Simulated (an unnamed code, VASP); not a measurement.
# Co2CuS4 (Carrollite): VASP beside the unnamed code

Aim: how closely do two programs agree when they are given the same cell, functional and k mesh?

Calculated with the unnamed code; plane waves, with VASP 6.6.1 beside it; single point at PBE, DFT+U.

## 1. The starting structure

Symmetry: Fd-3m, No. 227, cubic system. The conventional cell has a = 9.464 Å, b = 9.464 Å, c = 9.464 Å, α = 90.00°, β = 90.00°, γ = 90.00°. Nearest to Co lie 6 S at 2.30 Å. Nearest to Cu lie 4 S at 2.16 Å. S has 1 Cu at 2.16 Å and 3 Co at 2.30 Å nearest. Farther neighbours and most contacts between anions are not listed.

## 2. The unnamed code: single point, PBE, DFT+U

The unnamed code runs on its default PAW (the set named soft_2) files.

With cell and atoms fixed, the geometry can't cause a difference; cores, projectors, grids and the points listed under the comparison can.

Input file input.yaml:

```yaml
crystal:
  lattice:
    - [0.0, 4.732, 4.732]
    - [4.732, 0.0, 4.732]
    - [4.732, 4.732, 0.0]
  atoms:
    - { symbol: Co, position: [0.125, 0.125, 0.125], spin: 3.0 }
    - { symbol: Co, position: [0.625, 0.125, 0.125], spin: 3.0 }
    - { symbol: Co, position: [0.125, 0.125, 0.625], spin: 3.0 }
    - { symbol: Co, position: [0.125, 0.625, 0.125], spin: 3.0 }
    - { symbol: Cu, position: [0.75, 0.75, 0.75], spin: -1.0 }
    - { symbol: Cu, position: [0.5, 0.5, 0.5], spin: -1.0 }
    - { symbol: S, position: [0.882, 0.882, 0.882] }
    - { symbol: S, position: [0.896, 0.368, 0.368] }
    - { symbol: S, position: [0.882, 0.882, 0.354] }
    - { symbol: S, position: [0.368, 0.896, 0.368] }
    - { symbol: S, position: [0.354, 0.882, 0.882] }
    - { symbol: S, position: [0.368, 0.368, 0.368] }
    - { symbol: S, position: [0.882, 0.354, 0.882] }
    - { symbol: S, position: [0.368, 0.368, 0.896] }
hamiltonian:
  xc: pbe
  pseudopotentials: { kind: paw }
  hubbard:
    sites:
      - { species: Co, l: d, u_eff: 3.5 }
      - { species: Cu, l: d, u_eff: 6.0 }
magnetization:
  spin_polarized: true
kpoints:
  mp_grid: { grid: [4, 4, 4] }
scf:
  occupations: { method: fermi_dirac, width: 0.1 }
  n_extra_bands: 16
output:
  forces: true
  stress: true
  eigenvalues: true
```

Launch:

```console
dft run input.yaml --threads 4 --pin off --max-ram 9216MiB --backend cpu --events-out ev --progress --plain --runs-dir out
```

Numbers of over 12 decimals in the logs are rounded to 6 here.

Log:

```text
Warning: the band count 93 (scf.n_extra_bands) hosts the net moment |M| = 10.0000 μB (N_el = 154) but caps the reachable moment at 2·n_bands − N_el = 32.0000 μB, below the 101 bands that the automatic rule leaves for it — a moment growing past the seed, or the majority channel's smearing tail, pins there with fewer empty majority states than that count leaves; raise or omit scf.n_extra_bands unless the cap is intended
Co: projections on atomic orbitals take those of the free atom [Ne] 3s2 3p6 3d7 4s2, of charge +0.00 (hamiltonian.pseudopotentials.projection_atoms); the dataset's partial waves leave at most 1.4e-6 of an orbital's norm unspanned inside its sphere
Cu: projections on atomic orbitals take those of the free atom [Ne] 3s2 3p6 3d10 4s1, of charge +0.00 (hamiltonian.pseudopotentials.projection_atoms); the dataset's partial waves leave at most 2.0e-6 of an orbital's norm unspanned inside its sphere
S: projections on atomic orbitals take those of the free atom [Ne] 3s2 3p4, of charge +0.00 (hamiltonian.pseudopotentials.projection_atoms); the dataset's partial waves leave at most 1.6e-7 of an orbital's norm unspanned inside its sphere
scf.n_extra_bands = 16 over 77 filled bands (N_el = 154.0): the run solves 93 bands
Engine: dft, aarch64-unknown-linux-gnu
Pseudopotentials: kind: paw
Pseudopotential: Co, paw, valence charge 17, recommended cutoff 420 eV (normal), Co.paw
Pseudopotential: Cu, paw, valence charge 19, recommended cutoff 420 eV (normal), Cu.paw
Pseudopotential: S, paw, valence charge 6, recommended cutoff 420 eV (normal), S.paw
Functional definition: PBE
  parameter kappa = 0.804
  parameter beta = 0.066725
  exchange = pbe_x(kappa = kappa, mu = beta*pi^2/3)
  correlation = pbe_c(beta = beta)
Crystal: 14 atoms, lattice volume = 211.916 Å³
Basis set: ecut = 420 eV, 4111 PW (Γ), exchange–correlation on 90×90×90 points (8 copies of the dense FFT grid, shifted against one another)
Bands: 93, of which v1, the nominal top of the filled ones, is band 77 counted from 1 (76 counted from 0)
Symmetry: 48 space group operations
Space group: Fd-3m (ITA 227), of the structure as read, at distance tolerance 6.0e-5 Å
Magnetic group: BNS 227.128 (UNI 1630), of the structure as read, at distance tolerance 6.0e-5 Å
k-points: 8 of 64
Non-local potential: Co, projectors of the file, l = 0: 3, l = 1: 2, l = 2: 3, l = 3: 1
Non-local potential: Cu, projectors of the file, l = 0: 3, l = 1: 2, l = 2: 3, l = 3: 1
Non-local potential: S, projectors of the file, l = 0: 2, l = 1: 2, l = 2: 2
PAW form: soft (Blöchl's): semilocal exchange-correlation on the pseudo side does not see the compensation charge
PAW one-centre angular grid: Co, 590 points (default); XC on 64 Gauss nodes
PAW one-centre angular grid: Cu, 590 points (default); XC on 64 Gauss nodes
PAW one-centre angular grid: S, 110 points (default); XC on 64 Gauss nodes
Initial density: superposition of atomic densities (chi_scale 0.1, normalization cell, long waves kept (reshape's long-wave potential 0.01 eV rms))
Starting moments: Σ|m| = 14 μB on 6 of 14 sites
Initial wavefunctions: pseudopotential atomic-orbital guess
Functional: x = pbe(κ = 0.804, μ = 0.219515), c = pbe(β = 0.066725)
SCF iter   1: F=—  HF=-40966.380642 eV  |F-HF|=—  |Δ(HF+E_count)|=         —  Δρ=1.99e-1 (↑1.24e-1 ↓1.99e-1)  dr2=1.62e2  dr2_m=1.82e1  M=2.236 μB ∫|m|=7.531 μB  β_m=0.30  ethr=3.10e-3  ⟨swp⟩=5.8  Hψ=5546  notcnv=0  defer=16
preconditioner: auto → Kerker (q_TF=auto, 2.587 Å⁻¹)  [metal: Δε(μ)=0.021 eV  Ē_g=8.488 eV  σ=0.100 eV  W_gap=0.05  n_scr=58 (ndim 8)  ℏωp=26.3 eV  f_vac=0.000  D(μ)=9.40/eV (n_scr^D=64)]
spin=Collinear: Kerker preconditioning applied to the charge; magnetization (m = ρ↑ − ρ↓) channel mixes plain (no charge-response kernel on spin).
SCF iter   2: F=—  HF=-40968.630943 eV  |F-HF|=—  |Δ(HF+E_count)|=    2.25e0  Δρ=1.21e-1 (↑1.21e-1 ↓9.55e-2)  dr2=4.74e1  dr2_m=4.79e0  M=9.738 μB ∫|m|=10.381 μB  β_m=0.30  ethr=3.10e-3  ⟨swp⟩=4.0  Hψ=4266  notcnv=0  defer=40
SCF iter   3: F=—  HF=-40962.287937 eV  |F-HF|=—  |Δ(HF+E_count)|=    6.34e0  Δρ=6.93e-2 (↑5.80e-2 ↓6.93e-2)  dr2=6.26e0  dr2_m=6.85e0  M=4.629 μB ∫|m|=7.289 μB  β_m=0.30  ethr=3.10e-3  ⟨swp⟩=3.0  Hψ=3335  notcnv=0  defer=38
SCF iter   4: F=—  HF=-40962.944346 eV  |F-HF|=—  |Δ(HF+E_count)|=   6.56e-1  Δρ=6.21e-2 (↑4.71e-2 ↓6.21e-2)  dr2=4.46e0  dr2_m=5.32e0  M=3.599 μB ∫|m|=6.967 μB  β_m=0.30  ethr=3.10e-3  ⟨swp⟩=2.0  Hψ=2486  notcnv=0  defer=41
SCF iter   5: F=—  HF=-40965.758449 eV  |F-HF|=—  |Δ(HF+E_count)|=    2.81e0  Δρ=6.50e-2 (↑5.54e-2 ↓6.50e-2)  dr2=2.63e1  dr2_m=6.00e-1  M=6.534 μB ∫|m|=8.777 μB  β_m=0.30  ethr=2.90e-3  ⟨swp⟩=3.2  Hψ=3057  notcnv=0  defer=41
SCF iter   6: F=—  HF=-40963.479634 eV  |F-HF|=—  |Δ(HF+E_count)|=    2.28e0  Δρ=4.02e-2 (↑3.43e-2 ↓4.02e-2)  dr2=2.11e-1  dr2_m=2.67e0  M=3.511 μB ∫|m|=7.075 μB  β_m=0.30  ethr=2.90e-3  ⟨swp⟩=2.9  Hψ=2710  notcnv=0  defer=42
SCF iter   7: F=—  HF=-40963.980674 eV  |F-HF|=—  |Δ(HF+E_count)|=   5.01e-1  Δρ=3.96e-2 (↑3.96e-2 ↓2.86e-2)  dr2=4.37e-1  dr2_m=2.20e0  M=3.030 μB ∫|m|=6.771 μB  β_m=0.30  ethr=1.37e-4  ⟨swp⟩=2.0  Hψ=3078  notcnv=0  defer=54
[...]
SCF iter  10: F=—  HF=-40966.283447 eV  |F-HF|=—  |Δ(HF+E_count)|=    1.16e0  Δρ=9.54e-3 (↑8.37e-3 ↓9.54e-3)  dr2=1.07e-1  dr2_m=1.25e-1  M=-0.104 μB ∫|m|=2.793 μB  β_m=0.42  ethr=1.70e-4  ⟨swp⟩=3.1  Hψ=15100  notcnv=0  defer=208
SCF iter  11: F=—  HF=-40966.341114 eV  |F-HF|=—  |Δ(HF+E_count)|=   5.77e-2  Δρ=4.35e-3 (↑4.35e-3 ↓2.76e-3)  dr2=4.78e-2  dr2_m=1.06e-2  M=-0.242 μB ∫|m|=2.044 μB  β_m=0.52  ethr=6.96e-5  ⟨swp⟩=2.0  Hψ=11162  notcnv=0  defer=208
SCF iter  12: F=—  HF=-40966.377590 eV  |F-HF|=—  |Δ(HF+E_count)|=   3.65e-2  Δρ=4.38e-3 (↑3.43e-3 ↓4.38e-3)  dr2=7.80e-2  dr2_m=4.83e-3  M=-0.194 μB ∫|m|=1.545 μB  β_m=0.42  ethr=3.10e-5  ⟨swp⟩=2.1  Hψ=11882  notcnv=0  defer=193
SCF iter  13: F=—  HF=-40966.382838 eV  |F-HF|=—  |Δ(HF+E_count)|=   5.25e-3  Δρ=1.85e-3 (↑1.20e-3 ↓1.85e-3)  dr2=3.83e-3  dr2_m=3.22e-3  M=-0.167 μB ∫|m|=1.234 μB  β_m=0.66  ethr=3.10e-5  ⟨swp⟩=2.0  Hψ=10420  notcnv=0  defer=193
SCF iter  14: F=—  HF=-40966.391955 eV  |F-HF|=—  |Δ(HF+E_count)|=   9.12e-3  Δρ=1.58e-3 (↑1.58e-3 ↓1.25e-3)  dr2=3.44e-3  dr2_m=2.77e-3  M=-0.126 μB ∫|m|=1.024 μB  β_m=0.83  ethr=2.49e-6  ⟨swp⟩=2.0  Hψ=12315  notcnv=0  defer=189
SCF iter  15: F=—  HF=-40966.407670 eV  |F-HF|=—  |Δ(HF+E_count)|=   1.57e-2  Δρ=3.39e-3 (↑2.44e-3 ↓3.39e-3)  dr2=5.18e-2  dr2_m=9.71e-4  M=-0.069 μB ∫|m|=0.591 μB  β_m=0.24  ethr=2.24e-6  ⟨swp⟩=2.0  Hψ=12413  notcnv=0  defer=189  recentre
SCF iter  16: F=—  HF=-40966.400217 eV  |F-HF|=—  |Δ(HF+E_count)|=   7.45e-3  Δρ=9.84e-4 (↑9.84e-4 ↓7.22e-4)  dr2=7.58e-4  dr2_m=1.26e-3  M=-0.089 μB ∫|m|=0.724 μB  β_m=0.61  ethr=2.24e-6  ⟨swp⟩=2.0  Hψ=12578  notcnv=0  defer=189
SCF iter  17: F=—  HF=-40966.408562 eV  |F-HF|=—  |Δ(HF+E_count)|=   8.34e-3  Δρ=7.30e-4 (↑7.30e-4 ↓5.79e-4)  dr2=3.14e-3  dr2_m=5.56e-5  M=-0.014 μB ∫|m|=0.125 μB  β_m=0.59  ethr=4.92e-7  ⟨swp⟩=3.0  Hψ=14307  notcnv=0  defer=189
SCF iter  18: F=—  HF=-40966.408755 eV  |F-HF|=—  |Δ(HF+E_count)|=   1.93e-4  Δρ=4.00e-4 (↑4.00e-4 ↓3.55e-4)  dr2=1.13e-3  dr2_m=1.63e-5  M=0.002 μB ∫|m|=0.025 μB  β_m=0.56  ethr=4.92e-7  ⟨swp⟩=2.0  Hψ=12180  notcnv=0  defer=189
an SCF from ferrimagnetic starting moments (3.00, 3.00, 3.00, 3.00, -1.00, -1.00, 0.00, 0.00, 0.00, 0.00, 0.00, 0.00, 0.00, 0.00 Bohr magnetons, atom by atom) was given up at its iteration 18, 0.03 meV above the state that the run had reached, since its moments had collapsed: that state stands
WARN: the starting moments were not kept: the SCF closed with an absolute magnetisation of 9.2e-6 μB, where they sum to 14 μB in size (6 sites). That is at most 0.1 of that sum. Measured as dr2_m measures the in/out step, that magnetisation stands 1.1e-11 eV from none, at or under the dr2_threshold of 1.0e-7 eV: it is no larger than a step whose dr2_m would equal this threshold. The system may hold no moment; this SC [...]
SCF converged after 27 iterations
Magnetization: 0.0000 μB (77.0000 up, 77.0000 down)
Absolute magnetization: 0.0000 μB (∫|ρ↑−ρ↓|, with the PAW one-centre terms)
Spin contamination: 0.0000 ħ² per cell (⟨S²⟩ above its minimum at these occupations)
Per-site moments (μB) at R_I (Å): [(-4.0792200195571884e-7, 0.949435), (-4.079220019334841e-7, 0.949435), (-4.079220022119477e-7, 0.949435), (-4.0792200108154425e-7, 0.949435), (1.304573564077877e-7, 0.892551), (1.3045735666294858e-7, 0.892551), (2.7178706501464803e-7, 0.892551), (2.7178706522266243e-7, 0.892551), (2.717870647060622e-7, 0.892551), (2.717870649426592e-7, 0.892551), (2.7178706505262644e-7, 0.892551), (2.717870648426737e-7, 0.892551), (2.7178706506782687e-7, 0.892551), (2.7178706516348156e-7, 0.892551)]
Free energy (F): -40966.408784 eV
Harris-Foulkes:  -40966.408784 eV  (|F-HF|=3.49e-9)
Internal energy: -40966.226901 eV  (E = F + TS)
E sigma→0 (E₀):  -40966.317843 eV
Entropy (-TS):   -0.181883 eV (-12.992 meV/atom)
Fermi energy:    10.021186 eV
--- Per-component energies (eV) ---
  E_band       = -2362.351610
  E_kinetic    = 3273.037554
  E_local      = -27517.958545  (includes V_loc(G=0)·N_el)
  E_nonlocal   = 2841.990186
  E_hartree    = 11898.132078
  E_xc         = -1591.266268
  E_vxc        = -1751.132605  (∫ρ·V_xc dr)
  E_hubbard    = 9.670257  (on-site DFT+U / exact-exchange correction)
  E_vhub       = -93.648060  (the Hubbard potential's part of the band-sum identity)
  E_paw        = -14197.109403  (= ΣΔE_a)
  E_vpaw       = -2910.901829  (= ΣTr[D̂ρ^β])
  E_aug_tail   = 0.000860  (compensation charges beyond the density's cutoff)
  E_ewald      = -15682.723622
  E_smearing   = -0.181883  (= −TS)
  E_closure    = 0.000000  (closes the sum)
  Σ components = -40966.408784   (vs F -40966.408784, Δ=0.00e0)
--- Forces (eV/Å), atoms counted from 1 ---
  atom   1  Co     0.00000000    -0.00000000     0.00000000
  atom   2  Co     0.00000000     0.00000000    -0.00000000
  atom   3  Co     0.00000000     0.00000000     0.00000000
  atom   4  Co     0.00000000     0.00000000     0.00000000
  atom   5  Cu    -0.00000000    -0.00000000     0.00000000
  atom   6  Cu    -0.00000000    -0.00000000     0.00000000
  atom   7  S      1.07987528     1.07987528     1.07987528
  atom   8  S     -1.07987528     1.07987528     1.07987528
  atom   9  S     -1.07987528    -1.07987528     1.07987528
  atom  10  S      1.07987528    -1.07987528     1.07987528
  atom  11  S      1.07987528    -1.07987528    -1.07987528
  atom  12  S     -1.07987528    -1.07987528    -1.07987528
  atom  13  S     -1.07987528     1.07987528    -1.07987528
  atom  14  S      1.07987528     1.07987528    -1.07987528
  max |Σ_I F_I| component: 1.11e-15 eV/Å
--- Stress (GPa, compression-positive) ---
        0.845816       0.000000       0.000000
        0.000000       0.845816      -0.000000
       -0.000000       0.000000       0.845816
  P = ⅓ Tr σ = 0.8458 GPa (8.458 kbar)
--- Band table (eV; the first three rows and the last of 16) ---
  k-point 0 ↑: bands = [... 73 lower, 8.5639, 8.5639, 10.6034, 10.6034, 10.6034, 12.4042, 12.4042, 12.4042, ... 12 higher]
  k-point 1 ↑: bands = [... 73 lower, 8.7997, 8.7997, 9.8238, 10.4253, 10.4253, 11.9683, 11.9795, 11.9795, ... 12 higher]
  k-point 2 ↑: bands = [... 73 lower, 9.1720, 9.4181, 9.4181, 9.8987, 9.8987, 11.5194, 11.7021, 11.7021, ... 12 higher]
  k-point 7 ↓: bands = [... 73 lower, 8.9175, 9.4452, 9.4452, 9.7320, 9.7320, 11.2276, 11.2276, 11.5904, ... 12 higher]
Occupation matrices written to <dir>
```

Elapsed: 2 min, on 4 threads of Arm Neoverse V1, shared host; peak memory 1.6 GiB; 7.7 min of CPU time.

Reading the cycles: dr2 is the Hartree energy of the density residual (eV), the measure of convergence; HF is the Harris–Foulkes estimate of the energy, which meets the free energy F at convergence.

The run ends at a pressure of 0.85 GPa, with forces up to 1.9 eV/Å.

(Continued in part 2 of 2.)

[Lines on the potential files, build, host, timing and source positions are cut from VASP's logs without a mark.]

[Logs are printed without paths, hosts, clocks, repeated set-up lines and the standing remarks that a program may print on its own settings, such as how far it seeks lower states.]

[Hosts, paths, dates, database ids (printed as entryN), source tags and the programs' standing remarks are cut or masked in the printed files.]
